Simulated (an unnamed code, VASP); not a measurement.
# BiTeI: VASP beside the unnamed code

Aim: how closely do two programs agree when they are given the same cell, functional and k mesh? The cell is taken from a series of VASP runs on this material, whose earlier steps may have relaxed, scaled or displaced it; both programs get it as it stands.

Main program and level: unnamed code; plane waves, with VASP 6.6.1 beside it; zone-centre phonons at LDA.

In doubt: the program warns that the response may not be converged on this k-mesh, which bears on the force constants and all frequencies.

**1. Set-up**

Symmetry: P3m1, No. 156, trigonal system. Conventional cell: a = 4.396 Å, b = 4.396 Å, c = 7.223 Å, α = 90.00°, β = 90.00°, γ = 120.00°. Nearest to Bi lie 3 Te at 3.04 Å and 3 I at 3.25 Å. Nearest to I lie 3 Bi at 3.25 Å. Te has 3 Bi at 3.04 Å nearest. Farther neighbours and most contacts between anions are not listed.

Coordinates:

```cif
data_structure
_symmetry_space_group_name_H-M 'P 1'
_symmetry_Int_Tables_number 1
_cell_length_a 4.3957
_cell_length_b 4.3957
_cell_length_c 7.2227
_cell_angle_alpha 90.000
_cell_angle_beta 90.000
_cell_angle_gamma 120.000
_cell_volume 120.86
loop_
_atom_site_label
_atom_site_type_symbol
_atom_site_fract_x
_atom_site_fract_y
_atom_site_fract_z
_atom_site_occupancy
Bi1 Bi 0.00000 0.00000 0.92302 1
I2 I 0.33333 0.66667 0.20451 1
Te3 Te 0.66667 0.33333 0.69177 1
```

**2. The unnamed code: zone-centre phonons, LDA**

The unnamed code runs on its default PAW (the set named soft_2) files.

Second derivatives magnify differences that forces hide, and they need a tight electronic threshold.

Contents of input.yaml:

```yaml
crystal:
  lattice:
    - [4.3956872641, 0.0, 0.0]
    - [-2.1978436321, 3.8067768378, 0.0]
    - [0.0, 0.0, 7.22271835]
  atoms:
    - { symbol: Bi, position: [0.0, 0.0, 0.9230203955] }
    - { symbol: I, position: [0.3333333333, 0.6666666667, 0.2045117012] }
    - { symbol: Te, position: [0.6666666667, 0.3333333333, 0.6917678933] }
hamiltonian:
  xc: lda
  pseudopotentials: { kind: paw }
kpoints:
  mp_grid: { grid: [8, 8, 4] }
scf:
  occupations: { method: fixed }
phonons:
  method: dfpt
  qpoints: [[0, 0, 0]]
  dielectric: true
  rigid_motions: translations
```

Run with:

```bash
$ dft run input.yaml --threads 4 --pin off --max-ram 9216MiB --backend cpu --events-out ev --progress --plain --runs-dir out
```

Numbers of over 12 decimals in the logs are rounded to 6 here.

Log:

```text
Engine: dft, aarch64-unknown-linux-gnu
Pseudopotentials: kind: paw
Pseudopotential: Bi, paw, valence charge 15, recommended cutoff 420 eV (normal), Bi.paw
Pseudopotential: I, paw, valence charge 17, recommended cutoff 420 eV (normal), I.paw
Pseudopotential: Te, paw, valence charge 16, recommended cutoff 420 eV (normal), Te.paw
Functional definition: SPW92
  exchange = slater_x
  correlation = pw_c
Crystal: 3 atoms, lattice volume = 120.861 Å³
Basis set: ecut = 420 eV, 2347 PW (Γ), exchange–correlation on 60×60×100 points (8 copies of the dense FFT grid, shifted against one another)
Bands: 29, of which v1, the nominal top of the filled ones, is band 24 counted from 1 (23 counted from 0)
Symmetry: 6 space group operations
k-points: 78 of 256 (irreducible under 2 space group operations, time reversal used)
Non-local potential: Bi, projectors of the file, l = 0: 2, l = 1: 2, l = 2: 2, l = 3: 2
Non-local potential: I, projectors of the file, l = 0: 2, l = 1: 2, l = 2: 2, l = 3: 2
Non-local potential: Te, projectors of the file, l = 0: 2, l = 1: 2, l = 2: 2, l = 3: 2
PAW form: soft (Blöchl's): semilocal exchange-correlation on the pseudo side does not see the compensation charge
PAW frozen core: Bi, regenerated for the run's functional, and the local potential with it (the file was generated under x = pbe(κ = 0.804, μ = 0.219515), c = pbe(β = 0.066725))
PAW frozen core: I, regenerated for the run's functional, and the local potential with it (the file was generated under x = pbe(κ = 0.804, μ = 0.219515), c = pbe(β = 0.066725))
PAW frozen core: Te, regenerated for the run's functional, and the local potential with it (the file was generated under x = pbe(κ = 0.804, μ = 0.219515), c = pbe(β = 0.066725))
PAW one-centre angular grid: Bi, 590 points (default); XC on 64 Gauss nodes
PAW one-centre angular grid: I, 590 points (default); XC on 64 Gauss nodes
PAW one-centre angular grid: Te, 590 points (default); XC on 64 Gauss nodes
Initial density: superposition of atomic densities (neutral atoms: chi_scale 0, normalization atom), corrected by the library's trained network
Initial wavefunctions: pseudopotential atomic-orbital guess
Functional: x = slater, c = lda
SCF iter   1: F=—  HF=-26269.837699 eV  |F-HF|=—  |Δ(HF+E_count)|=         —  Δρ=3.96e-3  dr2=1.60e-2  ethr=1.77e-3  ⟨swp⟩=5.9  Hψ=8677  notcnv=0  defer=225
preconditioner: auto → Resta (q_TF=auto, 2.339 Å⁻¹)  ε∞=3.6  [insulator: Δε(μ)=1.154 eV  Ē_g=8.895 eV  n_scr=22 (ndim 8)  ℏωp=14.3 eV  f_vac=0.107  ε∞_Penn≈3.6]
SCF iter   2: F=—  HF=-26269.832554 eV  |F-HF|=—  |Δ(HF+E_count)|=   5.14e-3  Δρ=2.09e-3  dr2=2.65e-3  ethr=3.34e-5  ⟨swp⟩=3.1  Hψ=4573  notcnv=0  defer=231
SCF iter   3: F=—  HF=-26269.832278 eV  |F-HF|=—  |Δ(HF+E_count)|=   2.76e-4  Δρ=5.59e-4  dr2=4.63e-4  ethr=5.51e-6  ⟨swp⟩=2.5  Hψ=4025  notcnv=0  defer=231
SCF iter   4: F=—  HF=-26269.832242 eV  |F-HF|=—  |Δ(HF+E_count)|=   3.62e-5  Δρ=1.52e-4  dr2=3.53e-5  ethr=9.64e-7  ⟨swp⟩=2.2  Hψ=2583  notcnv=0  defer=231
SCF iter   5: F=—  HF=-26269.832246 eV  |F-HF|=—  |Δ(HF+E_count)|=   3.96e-6  Δρ=3.46e-5  dr2=3.30e-6  ethr=7.35e-8  ⟨swp⟩=2.9  Hψ=3700  notcnv=0  defer=201
SCF iter   6: F=—  HF=-26269.832247 eV  |F-HF|=—  |Δ(HF+E_count)|=   7.01e-7  Δρ=1.44e-5  dr2=4.63e-7  ethr=6.87e-9  ⟨swp⟩=2.1  Hψ=3512  notcnv=0  defer=182
SCF iter   7: F=—  HF=-26269.832247 eV  |F-HF|=—  |Δ(HF+E_count)|=   2.46e-7  Δρ=3.51e-6  dr2=3.99e-8  ethr=9.65e-10  ⟨swp⟩=2.5  Hψ=3258  notcnv=0  defer=182
SCF iter   8: F=—  HF=-26269.832247 eV  |F-HF|=—  |Δ(HF+E_count)|=   2.24e-8  Δρ=1.13e-6  dr2=2.23e-9  ethr=8.32e-11  ⟨swp⟩=2.2  Hψ=3259  notcnv=0  defer=182
SCF iter   9: F=—  HF=-26269.832247 eV  |F-HF|=—  |Δ(HF+E_count)|=   1.10e-9  Δρ=3.44e-7  dr2=1.84e-10  ethr=4.65e-12  ⟨swp⟩=2.0  Hψ=3939  notcnv=0  defer=182
SCF iter  10: F=-26269.832247 eV  HF=-26269.832247 eV  |F-HF|=0.00e0  |Δ(HF+E_count)|=  3.27e-11  Δρ=1.06e-7  dr2=1.58e-11  ethr=1.00e-12  ⟨swp⟩=16.1  Hψ=18393  notcnv=0
SCF 1 converged in 10 iterations: F = -26269.832247 eV  dr2 = 1.58e-11
  greatest PAW one-centre occupation: 1.000 electrons in one spin orbital (limit 2), on the I atom at site 1 (counted from 0), in its partial waves of l = 2
NSCF: frozen V_eff on 2 k-points
DFPT response loops at Γ: preconditioner auto → Resta (q_TF=auto, 2.339 Å⁻¹)  ε∞=7.1 (no band partly filled); β = 1.00, the filter's whole step (`scf.mixing.beta` (0.50) is not read by the response loops at its default; to damp them type it under 1.00, their step now; it binds the ground state too); Broyden in place of MSR1
── the response to a field inside a basis, on 8×8×4 k-points: an SCF that follows is theirs, and a resumed run solves both again ──
Bands: 25, of which v1, the nominal top of the filled ones, is band 24 counted from 1 (23 counted from 0)
k-points: 72 of 256 (irreducible under 2 space group operations, time reversal used)
Initial density: handed on by an earlier stage of this run
Initial wavefunctions: pseudopotential atomic-orbital guess (no wavefunctions were taken with the density)
Eigensolver: Dense (72 Hₖ)
SCF iter   1: F=—  HF=-26269.825321 eV  |F-HF|=—  |Δ(HF+E_count)|=         —  Δρ=7.69e-5  dr2=2.78e-6  ethr=1.00e-1
preconditioner: auto → Resta (q_TF=auto, 2.339 Å⁻¹)  ε∞=5.1  [insulator: Δε(μ)=1.356 eV  Ē_g=7.082 eV  n_scr=22 (ndim 8)  ℏωp=14.3 eV  f_vac=0.099  ε∞_Penn≈5.1]
SCF iter   2: F=—  HF=-26269.825321 eV  |F-HF|=—  |Δ(HF+E_count)|=   2.58e-7  Δρ=4.12e-5  dr2=7.68e-7  ethr=5.80e-9
SCF iter   3: F=-26269.825321 eV  HF=-26269.825321 eV  |F-HF|=4.87e-10  |Δ(HF+E_count)|=   2.68e-7  Δρ=5.82e-6  dr2=4.08e-8  ethr=1.60e-9
SCF 1 converged in 3 iterations: F = -26269.825321 eV  dr2 = 4.08e-8
DFPT response loops at Γ: preconditioner auto → Resta (q_TF=auto, 2.339 Å⁻¹)  ε∞=6.7 (no band partly filled); β = 1.00, the filter's whole step (`scf.mixing.beta` (0.50) is not read by the response loops at its default; to damp them type it under 1.00, their step now; it binds the ground state too); Broyden in place of MSR1
WARN: field response: ε∞ stands inside a basis, on 8×8×4 points; the force constants stand on the 8×8×4 k-mesh, whose period is 10.26 times the interband length at k = (0.0000, 0.0000, -0.5000), direct gap 1.266 eV, under 14: take them and everything formed from them as unconverged, and compare with a denser kpoints.mp_grid
SCF converged after 10 iterations
Free energy (F): -26269.832247 eV
Harris-Foulkes:  -26269.832247 eV  (|F-HF|=0.00e0)
Internal energy: -26269.832247 eV  (E = F + TS)
E sigma→0 (E₀):  -26269.832247 eV
Fermi energy:    5.827632 eV
--- Per-component energies (eV) ---
  E_band       = -829.409011
  E_kinetic    = 672.689726
  E_local      = -5426.868973  (includes V_loc(G=0)·N_el)
  E_nonlocal   = 174.270246
  E_hartree    = 2609.217914
  E_xc         = -401.606426
  E_vxc        = -377.927676  (∫ρ·V_xc dr)
  E_paw        = -19521.727460  (= ΣΔE_a)
  E_vpaw       = -1090.007329  (= ΣTr[D̂ρ^β])
  E_aug_tail   = -0.000669  (compensation charges beyond the density's cutoff)
  E_ewald      = -4377.261597
  E_core_change = 1.454991  (= ΣΔE_core)
  E_smearing   = -0.000000  (= −TS)
  E_closure    = 0.000000  (closes the sum)
  Σ components = -26269.832247   (vs F -26269.832247, Δ=0.00e0)
--- Band table (eV; the first three rows and the last of 78) ---
  k-point 0: bands = [... 20 lower, 4.6109, 5.2113, 5.2113, 5.2301, 7.3247, 8.0189, 8.0189, 11.6040, ... 1 higher]
  k-point 1: bands = [... 20 lower, 4.5861, 5.2653, 5.2653, 5.5082, 7.1755, 7.9419, 7.9419, 11.8592, ... 1 higher]
  k-point 2: bands = [... 20 lower, 4.5644, 5.3177, 5.3177, 5.7463, 7.0128, 7.8653, 7.8653, 11.7247, ... 1 higher]
  k-point 77: bands = [... 20 lower, 3.1515, 4.6589, 4.9416, 5.5622, 8.1677, 8.9176, 9.0177, 11.6907, ... 1 higher]
--- Phonons (Γ-DFPT): 6 representative perturbations + reference, on 78 of 256 k-points (Σ response iterations 18) ---
  k mesh reduced under 2 symmetry operations, with k and −k counted as one. Each operation leaves every solved perturbation unchanged. A smaller set is not considered because the run solves the response to a homogeneous field
  ASR residual: 8.555e-5 → 0.000e0 eV/Å²; symmetrization residual: 4.245e-5 eV/Å²
  ASR residual per site (eV/Å²): 3.21e-5 2.46e-5 8.55e-5
  Γ frequencies (cm⁻¹): 0.00 0.00 0.00 61.96 61.96 93.56 104.99 104.99 144.66
  ε∞ (high-frequency dielectric tensor):
       12.757884    -0.000000     0.000000
       -0.000000    12.757884     0.000000
        0.000000     0.000000     6.486110
  ε⁰ (static dielectric tensor: ions relaxed, cell fixed):
       33.191568    -0.000000     0.000000
       -0.000000    33.191568    -0.000000
        0.000000    -0.000000     7.158035
  ε⁰ − ε∞ (ionic part):
       20.433685    -0.000000     0.000000
       -0.000000    20.433685    -0.000000
        0.000000    -0.000000     0.671926
  softest optical mode at Γ: 61.96 cm⁻¹; the repairs (sum rule, projections) moved no ω² at Γ by more than (1.00 cm⁻¹)²
  Born effective charges Z* (e; rows j = field, columns β = displacement):
    site 0:
         5.44875   -0.00000    0.00000
        -0.00000    5.44875    0.00000
         0.00000    0.00000    1.27984
    site 1:
        -2.74718    0.00000   -0.00000
         0.00000   -2.74718   -0.00000
        -0.00000   -0.00000   -1.18304
    site 2:
        -2.70156    0.00000   -0.00000
         0.00000   -2.70156   -0.00000
        -0.00000   -0.00000   -0.09680
  Z* charge neutrality: 1.087e-2 e pre-enforcement
  solved inside a basis spanned on kpoints, on 8×8×4 k-points, its susceptibility summed on 14×14×8: ε∞ is read to err by 4.6e-2, Z* by 3.5e-2 e (field_mesh: kpoints solves on kpoints); Z* is corrected for what the basis lacks
  optical modes at Γ without the LO–TO term, one row a degenerate level:
      ω (cm⁻¹)  modes    IR ((D/Å)²/amu)
         61.96      2             7.2630
         93.56      1             0.2588
        104.99      2             4.6754
        144.66      1             0.1782
  optical modes at Γ + LO–TO along q̂ = [1.0000, 0.0000, 0.0000]:
      ω (cm⁻¹)  modes    IR ((D/Å)²/amu)
         61.96      1             3.6315
         81.92      1             0.9229
[...]
optical modes at Γ + LO–TO along q̂ = [0.0000, 1.0000, 0.0000]:
      ω (cm⁻¹)  modes    IR ((D/Å)²/amu)
[...]
93.56      1             0.2588
        104.99      1             2.3377
        128.10      1             5.0463
        144.66      1             0.1782
  optical modes at Γ + LO–TO along q̂ = [0.0000, 0.0000, 1.0000]:
      ω (cm⁻¹)  modes    IR ((D/Å)²/amu)
         61.96      2             7.2630
         97.11      1             0.2377
        104.99      2             4.6754
        146.42      1             0.1993
--- Phonons (arbitrary-q DFPT): 1 explicit q-point ---
  q = [0, 0, 0] (of the zone-centre solve; hermiticity 8.70e-6, symmetrization 2.59e-6): -0.00 0.00 0.00 61.96 61.96 93.56 104.99 104.99 144.66
  sum rule: each row above includes the acoustic sum rule's correction from the zone centre's row sums; it moved no ω² by more than (0.43 cm⁻¹)²
```

Run time: 2 min. Hardware: 4 threads of Arm Neoverse V1, shared host; peak memory 1.4 GiB.

Reading the cycles: dr2 is the Hartree energy of the density residual (eV), the measure of convergence; HF is the Harris–Foulkes estimate of the energy, which meets the free energy F at convergence.

(Continued in part 2 of 3.)

[Lines on the potential files, build, host, timing and source positions are cut from VASP's logs without a mark.]

[Logs are printed without paths, hosts, clocks, repeated set-up lines and the standing remarks that a program may print on its own settings, such as how far it seeks lower states.]

[Hosts, paths, dates, database ids (printed as entryN), source tags and the programs' standing remarks are cut or masked in the printed files.]
